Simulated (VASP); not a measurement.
# Al2Zn (P-3m1) in VASP: a series of runs

Al2Zn is run at these levels: PBEsol; tasks: single point.

Everything below comes from runs of VASP 6.6.1. Logs are shortened: lines on timing, memory, paths and dates and some standing lists are left out, and cuts for length are marked.

### 1 The cell of the first run

It takes space group P-3m1 (No. 164, trigonal). Conventional cell: a = 2.860 Å, b = 2.860 Å, c = 6.604 Å, α = 90.00°, β = 90.00°, γ = 120.00°. Within 3.2 Å of Al (site symmetry 3m) lie 9 Al at 2.43 to 2.86 Å and 3 Zn at 2.92 Å. Within 3.8 Å of Zn (site symmetry -3m) lie 6 Zn at 2.86 Å and 6 Al at 2.92 Å.

### 2 Single point, PBEsol

Input file INCAR:

```
  PREC = Accurate
  ENCUT = 520
  EDIFF = 1E-6
  ISMEAR = 0
  SIGMA = 0.15
  LREAL = False
  LASPH = True
  NELM = 80
  ALGO = Fast
  ISIF = 2
  LWAVE = False
  LCHARG = False
  GGA = PS
  NBANDS = 16
```

Input file KPOINTS:

```
Automatic mesh
0
Gamma
  18 18 6
```

Input file POSCAR:

```
Al2Zn
1.0
    2.8597709237      0.0000000000      0.0000000000
   -1.4298854619      2.4766342689      0.0000000000
    0.0000000000      0.0000000000      6.6040689940
Al Zn
2 1
Direct
    0.3333333333      0.6666666667      0.3652385637
    0.6666666667      0.3333333333      0.6347614363
    0.0000000000      0.0000000000      0.0000000000
```

Potentials or basis: VASP PAW PBE potentials, release 64 (Al, Zn).

Run with:

```
$ cat potpaw_PBE.64/Al/POTCAR potpaw_PBE.64/Zn/POTCAR > POTCAR
$ mpirun -np 1 vasp_std > vasp.out
```

OUTCAR:

```text
PREC = Accurate
   ENCUT = 520
   EDIFF = 1E-6
   ISMEAR = 0
   LREAL = False
   LASPH = True
   NELM = 80
   ISIF = 2
   GGA = PS

 ion  position               nearest neighbor table
   1  0.333  0.667  0.365-   2 2.43   2 2.43   2 2.43   3 2.92   3 2.92   3 2.92
   2  0.667  0.333  0.635-   1 2.43   1 2.43   1 2.43   3 2.92   3 2.92   3 2.92
   3  0.000  0.000  0.000-   1 2.92   2 2.92   2 2.92   1 2.92   2 2.92   1 2.92

  LATTYP: Found a hexagonal cell.
 ALAT       =     2.8597709237
 C/A-ratio  =     2.3093000000

  Lattice vectors:

 A1 = (   2.8597709237,   0.0000000000,   0.0000000000)
 A2 = (  -1.4298854619,   2.4766342689,   0.0000000000)
 A3 = (   0.0000000000,   0.0000000000,   6.6040689940)

Analysis of symmetry for initial positions (statically):
=====================================================================
 Subroutine PRICEL returns:
 Original cell was already a primitive cell.

 Routine SETGRP: Setting up the symmetry group for a
 hexagonal supercell.

 Subroutine GETGRP returns: Found 12 space group operations
 (whereof 12 operations were pure point group operations)
 out of a pool of 24 trial point group operations.

The static configuration has the point symmetry D_3d.

Analysis of symmetry for dynamics (positions and initial velocities):
=====================================================================
 Subroutine PRICEL returns:
 Original cell was already a primitive cell.

 Routine SETGRP: Setting up the symmetry group for a
 hexagonal supercell.

 Subroutine GETGRP returns: Found 12 space group operations
 (whereof 12 operations were pure point group operations)
 out of a pool of 24 trial point group operations.

The dynamic configuration has the point symmetry D_3d.

 Subroutine INISYM returns: Found 12 space group operations
 (whereof 12 operations are pure point group operations),
 and found     1 'primitive' translations

----------------------------------------------------------------------------------------

                                     Primitive cell

  volume of cell :      46.7740

  direct lattice vectors                    reciprocal lattice vectors
     2.859770924  0.000000000  0.000000000     0.349678358  0.201886894  0.000000000
    -1.429885462  2.476634269  0.000000000     0.000000000  0.403773788  0.000000000
     0.000000000  0.000000000  6.604068994     0.000000000  0.000000000  0.151421798

  length of vectors
     2.859770924  2.859770924  6.604068994     0.403773788  0.403773788  0.151421798

  position of ions in fractional coordinates (direct lattice)
     0.333333333  0.666666667  0.365238564
     0.666666667  0.333333333  0.634761436
     0.000000000  0.000000000  0.000000000

  ion indices of the primitive-cell ions
   primitive index   ion index
                 1           1
                 2           2
                 3           3

----------------------------------------------------------------------------------------

 KPOINTS: Automatic mesh

Automatic generation of k-mesh.
 Grid dimensions read from file:
 generate k-points for:   18   18    6

 Generating k-lattice:

  Cartesian coordinates                     Fractional coordinates (reciprocal lattice)
     0.019426575  0.011215939  0.000000000     0.055555556  0.000000000  0.000000000
     0.000000000  0.022431877  0.000000000     0.000000000  0.055555556  0.000000000
     0.000000000  0.000000000  0.025236966     0.000000000  0.000000000  0.166666667

  Length of vectors
     0.022431877  0.022431877  0.025236966

  Shift w.r.t. Gamma in fractional coordinates (k-lattice)
     0.000000000  0.000000000  0.000000000

 Subroutine IBZKPT returns following result:
 ===========================================

 Found    202 irreducible k-points:

 Following reciprocal coordinates:
            Coordinates               Weight
  0.000000  0.000000  0.000000      1.000000
  0.055556  0.000000  0.000000      6.000000
  0.111111  0.000000  0.000000      6.000000
  0.166667  0.000000  0.000000      6.000000
  0.222222 -0.000000  0.000000      6.000000
  0.277778 -0.000000  0.000000      6.000000
[... 16 lines left out ...]
  0.333333  0.111111  0.000000     12.000000
  0.388889  0.111111  0.000000     12.000000
 [... further k-points ...]
   k-points           NKPTS =    202   k-points in BZ     NKDIM =    202   number of bands    NBANDS=     16
   number of dos      NEDOS =    301   number of ions     NIONS =      3
   total plane-waves  NPLWV =  28800
   dimension x,y,z NGX =    24 NGY =   24 NGZ =   50
   dimension x,y,z NGXF=    48 NGYF=   48 NGZF=  100
   ions per type =               2   1
   NGX,Y,Z   is equivalent  to a cutoff of  13.95, 13.95, 12.59 a.u.
   NGXF,Y,Z  is equivalent  to a cutoff of  27.90, 27.90, 25.17 a.u.
 SYSTEM =  unknown system
   PREC   = accura    normal or accurate (medium, high low for compatibility)
   ISTART =      0    job   : 0-new  1-cont  2-samecut
   ICHARG =      2    charge: 1-file 2-atom 10-const
   ISPIN  =      1    spin polarized calculation?
   LNONCOLLINEAR =      F non collinear calculations
   LSORBIT =      F    spin-orbit coupling
   LASPH  =      T    aspherical Exc in radial PAW
   ENCUT  =  520.0 eV  38.22 Ry    6.18 a.u.   5.32  5.32 12.28*2*pi/ulx,y,z
   NELM   =     80;   NELMIN=  2; NELMDL= -5     # of ELM steps
   EDIFF  = 0.1E-05   stopping-criterion for ELM
   LREAL  =      F    real-space projection
   EDIFFG = 0.1E-04   stopping-criterion for IOM
   NSW    =      0    number of steps for IOM
   IBRION =     -1    ionic relax: 0-MD 1-quasi-New 2-CG
   NFREE  =      0    steps in history (QN), initial steepest desc. (CG)
   ISIF   =      2    stress and relaxation
   ISYM   =      2    0-nonsym 1-usesym 2-fastsym
   POTIM  = 0.5000    time-step for ionic-motion
   TEBEG  =    0.0;   TEEND  =   0.0 temperature during run
   PSTRESS=    0.0 pullay stress
   NELECT =      18.0000    total number of electrons
   NUPDOWN=      -1.0000    fix difference up-down
   EMIN   =  10.00;   EMAX   =-10.00  energy-range for DOS
   EFERMI =   0.00;   METHOD = LEGACY
   ISMEAR =     0;   SIGMA  =   0.15  broadening in eV -4-tet -1-fermi 0-gaus
   EFERMI_NEDOS =   21; number of points for ismear=-14 and -15
   IALGO  =     68    algorithm
   IMIX   =      4    mixing-type and parameters
     AMIX     =   0.40;   BMIX     =  1.00
     AMIX_MAG =   1.60;   BMIX_MAG =  1.00
  volume/ion in A,a.u.               =      15.59       105.22
  Fermi-wavevector in a.u.,A,eV,Ry     =   1.190778  2.250244 19.292408  1.417952
  Thomas-Fermi vector in A             =   2.326855
   LORBIT       =      0    0 simple, 1 ext, 2 COOP (PROOUT), +10 PAW based schemes
   GGA     = PS    functional components
   LHFCALC =     F    Hartree Fock is set to
   AEXX    =    0.0000 exact exchange contribution
   IVDW    =     0    specifies the selected vdW correction
   LEPSILON=     F    determine dielectric tensor
   LRPA    =     F    only Hartree local field effects (RPA)
 non-spin polarized calculation
 RMM-DIIS sequential band-by-band and
 Gauss-broadening in eV      SIGMA  =   0.15
  energy-cutoff  :      520.00
  volume of cell :       46.77
 maximum number of plane-waves:      1285
 NGX is ok and might be reduce to    24
   NGX = 11   NGY = 11   NGZ = 25

 number of electron      18.0000011 magnetization

 Free energy of the ion-electron system (eV)
  ---------------------------------------------------
  ext. energy  EPLUGINS =         0.00000000
  ---------------------------------------------------
  free energy    TOTEN  =        -8.99845449 eV

  energy without entropy =       -8.98726636  energy(sigma->0) =       -8.99286042

 E-fermi :   6.5467     XC(G=0): -10.7981

 val. band max:        6.5455142696   @ k =  -0.1667   0.5000   0.3333
 cond. band min:       6.5469697411   @ k =   0.2778   0.1667   0.5000
 fundamental gap:      0.0014554714
 Fermi energy:         6.5466895083

 k-point     1 :       0.0000    0.0000    0.0000
  band No.  band energies     occupation
      1      -4.9884      2.00000
      2      -1.5790      2.00000
      3      -0.8140      2.00000
      4      -0.8140      2.00000
      5      -0.6581      2.00000
      6      -0.5190      2.00000
[... 8 lines left out ...]
     15      20.4266      0.00000
     16      20.7428      0.00000

 k-point     2 :       0.0556    0.0000    0.0000
  band No.  band energies     occupation
      1      -4.9144      2.00000
      2      -1.5235      2.00000
      3      -0.8227      2.00000
      4      -0.7994      2.00000
      5      -0.7249      2.00000
      6      -0.5217      2.00000
[... 8 lines left out ...]
     15      19.4054      0.00000
     16      19.9936      0.00000

 k-point     3 :       0.1111    0.0000    0.0000
  band No.  band energies     occupation
      1      -4.6930      2.00000
      2      -1.3753      2.00000
      3      -0.8465      2.00000
      4      -0.7993      2.00000
      5      -0.7570      2.00000
      6      -0.5297      2.00000
[... 8 lines left out ...]
     15      18.1947      0.00000
     16      18.6837      0.00000

 k-point     4 :       0.1667    0.0000    0.0000
  band No.  band energies     occupation
      1      -4.3256      2.00000
      2      -1.2027      2.00000
      3      -0.8836      2.00000
      4      -0.8401      2.00000
      5      -0.6912      2.00000
      6      -0.5419      2.00000
[... 8 lines left out ...]
     15      16.4235      0.00000
     16      18.2579      0.00000

 k-point     5 :       0.2222   -0.0000    0.0000
  band No.  band energies     occupation
      1      -3.8152      2.00000
      2      -1.1179      2.00000
      3      -0.9349      2.00000
      4      -0.8060      2.00000
      5      -0.6095      2.00000
      6      -0.5563      2.00000
[... 8 lines left out ...]
     15      15.5041      0.00000
     16      17.6235      0.00000

 k-point     6 :       0.2778   -0.0000    0.0000
  band No.  band energies     occupation
      1      -3.1674      2.00000
      2      -1.1308      2.00000
      3      -0.9859      2.00000
      4      -0.7212      2.00000
      5      -0.5741      2.00000
      6      -0.5182      2.00000
[... 8 lines left out ...]
     15      14.8902      0.00000
     16      17.0902      0.00000

 k-point     7 :       0.3333   -0.0000    0.0000
  band No.  band energies     occupation
      1      -2.3964      2.00000
      2      -1.1695      2.00000
      3      -1.0305      2.00000
      4      -0.6299      2.00000
      5      -0.5886      2.00000
      6      -0.4328      2.00000
[... 8 lines left out ...]
     15      14.4907      0.00000
     16      16.6724      0.00000

 k-point     8 :       0.3889   -0.0000    0.0000
  band No.  band energies     occupation
      1      -1.5735      2.00000
      2      -1.1815      2.00000
      3      -1.0648      2.00000
      4      -0.6008      2.00000
      5      -0.5005      2.00000
      6      -0.3613      2.00000
[... 8 lines left out ...]
     15      14.3556      0.00000
     16      16.3738      0.00000

 k-point     9 :       0.4444   -0.0000    0.0000
  band No.  band energies     occupation
      1      -1.2851      2.00000
      2      -1.0877      2.00000
      3      -0.8796      2.00000
      4      -0.6087      2.00000
      5      -0.3140      2.00000
      6      -0.0334      2.00000
[... 8 lines left out ...]
     15      14.5288      0.00000
     16      16.1766      0.00000
[... 172 lines left out ...]
 k-point    19 :       0.1111    0.1111    0.0000
  band No.  band energies     occupation
      1      -4.1062      2.00000
      2      -1.1093      2.00000
      3      -0.9173      2.00000
      4      -0.8738      2.00000
      5      -0.6486      2.00000
      6      -0.5544      2.00000
[... 8 lines left out ...]
     15      16.2781      0.00000
     16      16.4237      0.00000

 k-point    20 :       0.1667    0.1111    0.0000
  band No.  band energies     occupation
      1      -3.5978      2.00000
      2      -1.0213      2.00000
      3      -0.9494      2.00000
      4      -0.8853      2.00000
      5      -0.5833      2.00000
      6      -0.5679      2.00000
[... 8 lines left out ...]
     15      15.1353      0.00000
     16      15.4708      0.00000

 k-point    21 :       0.2222    0.1111    0.0000
  band No.  band energies     occupation
      1      -2.9533      2.00000
      2      -1.0524      2.00000
      3      -0.9804      2.00000
      4      -0.7991      2.00000
      5      -0.5992      2.00000
      6      -0.5010      2.00000
[... 8 lines left out ...]
     15      14.4824      0.00000
     16      14.7651      0.00000

 k-point    22 :       0.2778    0.1111    0.0000
  band No.  band energies     occupation
      1      -2.1894      2.00000
      2      -1.0996      2.00000
      3      -1.0146      2.00000
      4      -0.6952      2.00000
      5      -0.6208      2.00000
      6      -0.4261      2.00000
[... 8 lines left out ...]
     15      14.0087      0.00000
     16      14.2142      0.00000

 k-point    23 :       0.3333    0.1111    0.0000
  band No.  band energies     occupation
      1      -1.3975      2.00000
      2      -1.1143      2.00000
      3      -1.0404      2.00000
      4      -0.6401      2.00000
      5      -0.5701      2.00000
      6      -0.3229      2.00000
[... 8 lines left out ...]
     15      13.7047      0.00000
     16      13.8264      0.00000

 k-point    24 :       0.3889    0.1111    0.0000
  band No.  band energies     occupation
      1      -1.2019      2.00000
      2      -1.0591      2.00000
      3      -0.8307      2.00000
      4      -0.6518      2.00000
      5      -0.4285      2.00000
      6       0.1592      2.00000
[... 8 lines left out ...]
     15      13.5972      0.00000
     16      14.3033      0.00000

 [... further k-points ...]
[... 5 lines left out ...]
  --------------------------------------------------------------------------------------
  -------------------------------------------------------------------------------------
  Total        1.2821918      1.2821918      3.6684312     -0.0000000      0.0000000      0.0000000
  in kB       43.9196482     43.9196482    125.6568709     -0.0000000      0.0000000      0.0000000
  external PRESSURE =      71.1653891 kB  Pullay stress =       0.0000000 kB

 VOLUME and BASIS-vectors are now :
 -----------------------------------------------------------------------------
  energy-cutoff  :      520.00
  volume of cell :       46.77
      direct lattice vectors                 reciprocal lattice vectors
     2.859770924  0.000000000  0.000000000     0.349678358  0.201886894  0.000000000
    -1.429885462  2.476634269  0.000000000     0.000000000  0.403773788  0.000000000
     0.000000000  0.000000000  6.604068994     0.000000000  0.000000000  0.151421798

 POSITION                                       TOTAL-FORCE (eV/Angst)
 -----------------------------------------------------------------------------------
     -0.00000      1.65109      2.41206        -0.000000      0.000000     -3.548304
      1.42989      0.82554      4.19201         0.000000     -0.000000      3.548304
      0.00000      0.00000      0.00000        -0.000000      0.000000      0.000000
 -----------------------------------------------------------------------------------
    total drift:                                0.000000      0.000000     -0.000000

  FREE ENERGIE OF THE ION-ELECTRON SYSTEM (eV)
  ---------------------------------------------------
  free  energy   TOTEN  =        -8.9984544903 eV

  energy  without entropy=       -8.9872663552  energy(sigma->0) =       -8.99286042
```

Run time: 3.5 min. Hardware: 1 thread of Intel Xeon 8259CL, shared host; peak memory 0.28 GiB.

What came out:

```
Free energy            : -8.9985 eV
Pressure               : 7.1 GPa
Largest force          : 3.548 eV/Å
Band gap on the k mesh : zero (bands 9 and 10 overlap by 4.22 eV)
```

Forces in eV/Å, atoms in the order of the input:
```
Al   0.000  0.000 -3.548
Al   0.000  0.000  3.548
Zn   0.000  0.000  0.000
```

Levels at points of the mesh, in eV from the Fermi level:
| k point | band 7 | band 8 | band 9 | band 10 | band 11 | band 12 |
| --- | --- | --- | --- | --- | --- | --- |
| (0.00, 0.00, 0.00) | -7.07 | -7.06 | 2.46 | 2.65 | 9.70 | 9.70 |
| (0.50, 0.00, 0.00) | -5.36 | -1.97 | -1.30 | -1.15 | -0.29 | 4.89 |
| (0.00, 0.00, 0.50) | -7.07 | -3.54 | -2.72 | 9.14 | 9.58 | 9.71 |
| (0.50, 0.00, 0.50) | -5.34 | -3.11 | -2.70 | 2.00 | 2.68 | 3.04 |

Caveat: the stress differs along the axes, from 4 to 13 GPa; the PAW data sets were made with another functional, which shifts forces and pressure a little.

(Part 1 of 3 ends here.)

The gap in the log of VASP goes by the Fermi energy; the results here count the filled bands.